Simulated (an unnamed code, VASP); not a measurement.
# Te2Mo in two plane-wave programs, part 3 of 3

Wanted: the spread between two codes on one cell, functional and k mesh.

VASP 6.6.1 and the unnamed code.

So far. Step 4 (Comparison): The forces differ by 7.5 meV/Å r.m.s., which is 10.6 % of the r.m.s. force of 0.07 eV/Å (both taken over all components). Among the levels compared (up to four filled and three empty ones at each point), filled levels agree within 11 meV and empty ones within 10 meV. Step 6 (VASP: band structure, r2SCAN): At this level the cell is under a pressure of 2.4 GPa, so at these settings it is away from equilibrium.

### Step 11. VASP: band structure, PBE, spin-orbit coupling (continued)

Level of this step: PBE, spin-orbit coupling, no spin polarisation; plane waves and PAW (Te, Mo_sv) (VASP).

Numbers of over 12 decimals in the logs are rounded to 6 here.

Parts of OUTCAR (step 11):

```text
  Total        2.5152736      2.5152736      2.9876135      0.0000000      0.0000000      0.0000000
  in kB       26.9039362     26.9039362     31.9561906      0.0000000      0.0000000      0.0000000
  external PRESSURE =      28.5880210 kB  Pullay stress =       0.0000000 kB

 POSITION                                       TOTAL-FORCE (eV/Angst)
 -----------------------------------------------------------------------------------
     -0.00000      2.03123      8.67761        -0.000000     -0.000000     -0.207457
      1.75910      1.01562      1.69081         0.000000     -0.000000     -0.207457
     -0.00000      2.03123     12.28279        -0.000000      0.000000      0.207457
      1.75910      1.01562      5.29599         0.000000     -0.000000      0.207457
     -0.00000      2.03123      3.49340         0.000000     -0.000000      0.000000
      1.75910      1.01562     10.48020        -0.000000     -0.000000      0.000000
 -----------------------------------------------------------------------------------
    total drift:                               -0.000000      0.000000     -0.000000

  FREE ENERGIE OF THE ION-ELECTRON SYSTEM (eV)
  ---------------------------------------------------
  free  energy   TOTEN  =       -36.5840720822 eV

  energy  without entropy=      -36.5840720822  energy(sigma->0) =      -36.58407208

 magnetization (x)
# of ion       s       p       d       tot
------------------------------------------
    1        0.000  -0.000  -0.000  -0.000
    2        0.000   0.000  -0.000   0.000
    3        0.000   0.000   0.000   0.000
    4        0.000   0.000   0.000   0.000
    5       -0.000   0.000   0.000  -0.000
    6        0.000  -0.000   0.000   0.000
--------------------------------------------------
tot          0.000   0.000   0.000   0.000

 magnetization (y)
# of ion       s       p       d       tot
------------------------------------------
    1        0.000   0.000   0.000   0.000
    2       -0.000   0.000   0.000  -0.000
    3       -0.000   0.000   0.000  -0.000
    4        0.000   0.000   0.000   0.000
    5        0.000  -0.000   0.000   0.000
    6        0.000  -0.000   0.000   0.000
--------------------------------------------------
tot         -0.000  -0.000   0.000   0.000

 magnetization (z)
# of ion       s       p       d       tot
------------------------------------------
    1        0.000   0.000   0.000   0.000
    2        0.000   0.000   0.000   0.000
    3        0.000   0.000   0.000   0.000
    4        0.000   0.000   0.000   0.000
    5        0.000   0.000   0.000   0.000
    6        0.000   0.000   0.000   0.000
--------------------------------------------------
tot          0.000   0.000   0.000   0.000

[... 1 part as in an earlier step ...]

[... 2 further parts left out ...]
[key lines of the parts left out:]
E-fermi :   8.4241
```

At this level the cell is under a pressure of 2.9 GPa, so at these settings it is away from equilibrium.

### Step 12. Comparison

What differs besides the data sets and the points named for the pairs above, as far as they apply: spin-orbit coupling enters by fully relativistic files in the unnamed code and inside the spheres in VASP; the data sets hold 92 valence electrons in the unnamed code (fully relativistic PAW (standard-fr) files) and 52 in VASP. Total energies have different zeros and are not compared.

The two programs side by side:

```csv
quantity,unnamed code,VASP,difference
pressure (GPa),3.03,2.86,+0.17
gap over the path points (eV),0.696,0.690,+0.005
```

Forces (eV/Å; atoms numbered as in POSCAR):

```csv
atom,"unnamed code x, y, z","VASP x, y, z"
Te1,"0.000, 0.000, -0.187","0.000, 0.000, -0.207"
Te2,"0.000, 0.000, -0.187","0.000, 0.000, -0.207"
Te3,"0.000, 0.000, 0.187","0.000, 0.000, 0.207"
Te4,"0.000, 0.000, 0.187","0.000, 0.000, 0.207"
Mo5,"0.000, 0.000, 0.000","0.000, 0.000, 0.000"
Mo6,"0.000, 0.000, 0.000","0.000, 0.000, 0.000"
```

Levels at points of the path, from each program's valence-band top (eV; 8 filled, then empty):

```csv
k (reciprocal lattice),unnamed code,VASP
0.000 0.000 0.000,-0.95 -0.95 -0.92 -0.92 -0.38 -0.38 0.00 0.00 2.54 2.54 2.67 2.67 2.80 2.80,-0.96 -0.96 -0.93 -0.93 -0.37 -0.37 0.00 0.00 2.56 2.56 2.69 2.69 2.83 2.83
0.133 0.000 0.000,-1.09 -1.09 -0.99 -0.99 -0.28 -0.28 -0.19 -0.19 2.08 2.08 2.16 2.16 2.22 2.22,-1.10 -1.10 -1.00 -1.00 -0.28 -0.28 -0.17 -0.17 2.08 2.08 2.17 2.17 2.22 2.22
0.300 0.000 0.000,-1.22 -1.22 -1.06 -1.06 -0.97 -0.97 -0.84 -0.84 1.08 1.08 1.56 1.56 1.73 1.73,-1.23 -1.23 -1.07 -1.07 -0.98 -0.98 -0.84 -0.84 1.08 1.08 1.57 1.57 1.72 1.72
0.467 0.000 0.000,-1.09 -1.09 -0.96 -0.96 -0.59 -0.59 -0.34 -0.34 1.24 1.24 1.31 1.31 1.42 1.42,-1.09 -1.09 -0.97 -0.97 -0.60 -0.60 -0.35 -0.35 1.24 1.24 1.30 1.30 1.42 1.42
0.467 0.067 0.000,-1.33 -1.33 -1.19 -1.19 -0.59 -0.59 -0.30 -0.30 1.27 1.27 1.31 1.31 1.45 1.45,-1.33 -1.33 -1.20 -1.20 -0.59 -0.59 -0.31 -0.31 1.26 1.26 1.30 1.30 1.44 1.44
0.411 0.178 0.000,-1.93 -1.93 -1.63 -1.63 -0.55 -0.55 -0.24 -0.24 1.15 1.15 1.28 1.28 1.69 1.69,-1.92 -1.92 -1.62 -1.62 -0.55 -0.55 -0.25 -0.25 1.15 1.15 1.27 1.27 1.69 1.69
0.356 0.289 0.000,-1.92 -1.92 -1.77 -1.77 -0.39 -0.39 -0.08 -0.08 0.96 0.96 1.00 1.00 1.20 1.20,-1.91 -1.91 -1.76 -1.76 -0.40 -0.40 -0.08 -0.08 0.95 0.95 0.99 0.99 1.19 1.19
0.289 0.289 0.000,-1.89 -1.89 -1.68 -1.68 -0.48 -0.48 -0.18 -0.18 1.00 1.00 1.16 1.16 1.27 1.27,-1.89 -1.89 -1.67 -1.67 -0.49 -0.49 -0.19 -0.19 0.99 0.99 1.15 1.15 1.26 1.26
0.200 0.200 0.000,-1.36 -1.36 -1.14 -1.14 -0.73 -0.73 -0.52 -0.52 0.70 0.70 1.46 1.46 1.52 1.52,-1.35 -1.35 -1.13 -1.13 -0.73 -0.73 -0.53 -0.53 0.69 0.69 1.46 1.46 1.51 1.51
0.178 0.178 0.000,-1.26 -1.26 -0.95 -0.95 -0.78 -0.78 -0.58 -0.58 0.74 0.74 1.48 1.48 1.52 1.52,-1.25 -1.25 -0.95 -0.95 -0.78 -0.78 -0.59 -0.59 0.74 0.74 1.48 1.48 1.52 1.52
```

The forces differ by 9.8 meV/Å r.m.s., which is 10.0 % of the r.m.s. force of 0.10 eV/Å (both taken over all components). Among the levels compared (up to four filled and three empty ones at each point), filled levels agree within 14 meV and empty ones within 22 meV.

### Step 13. Outcome

```json
{
  "difference in gap over the path points (band structure, PBE)": "0.0052 eV",
  "r.m.s. force difference (band structure, PBE)": "7.5 meV/Å",
  "r.m.s. force difference (band structure, r2SCAN)": "12 meV/Å",
  "difference in gap over the path points (band structure, PBE, spin-orbit coupling)": "0.0055 eV",
  "r.m.s. force difference (band structure, PBE, spin-orbit coupling)": "9.8 meV/Å"
}
```

The r.m.s. force difference is 12 meV/Å (band structure, r2SCAN), at about the 12 meV/Å picked in this series as the mark of a large difference. For band structure, PBE: no further run halves the difference in gap over the path points; only the unnamed code's side was varied. The all-electron run, which needs no data set, lies 0.0057 eV from VASP and 5.0e-4 eV from the unnamed code's PAW result, so it sides with the unnamed code. For band structure, r2SCAN: no further run halves the r.m.s. force difference; only the unnamed code's side was varied, and the unnamed code's runs with other potentials lie closer to each other than to VASP, which for this quantity points to VASP's side; this was not tested here. The all-electron run, which needs no data set, lies 12 meV/Å from VASP, against 12 for the unnamed code's PAW result. 1 further run on this material is not shown. How closely two codes agree says nothing of how well the functional describes the real material.

Wall times of the underlying runs (SCF and bands, PBE, spin-orbit, Te2Mo, 6 atoms, k-mesh 5×5×2), on shared hosts:

| program | cutoff | hardware | wall time |
| --- | --- | --- | --- |
| VASP | 400 eV | 8 MPI ranks of Intel Xeon 6975P-C (Granite Rapids) | not given |
| unnamed code | 420 eV | 4 threads of Arm Neoverse N1 | 72 s |

[Lines on the potential files, build, host, timing and source positions are cut from VASP's logs without a mark.]

[Logs are printed without paths, hosts, clocks, repeated set-up lines and the standing remarks that a program may print on its own settings, such as how far it seeks lower states.]

[Hosts, paths, dates, database ids (printed as entryN), source tags and the programs' standing remarks are cut or masked in the printed files.]
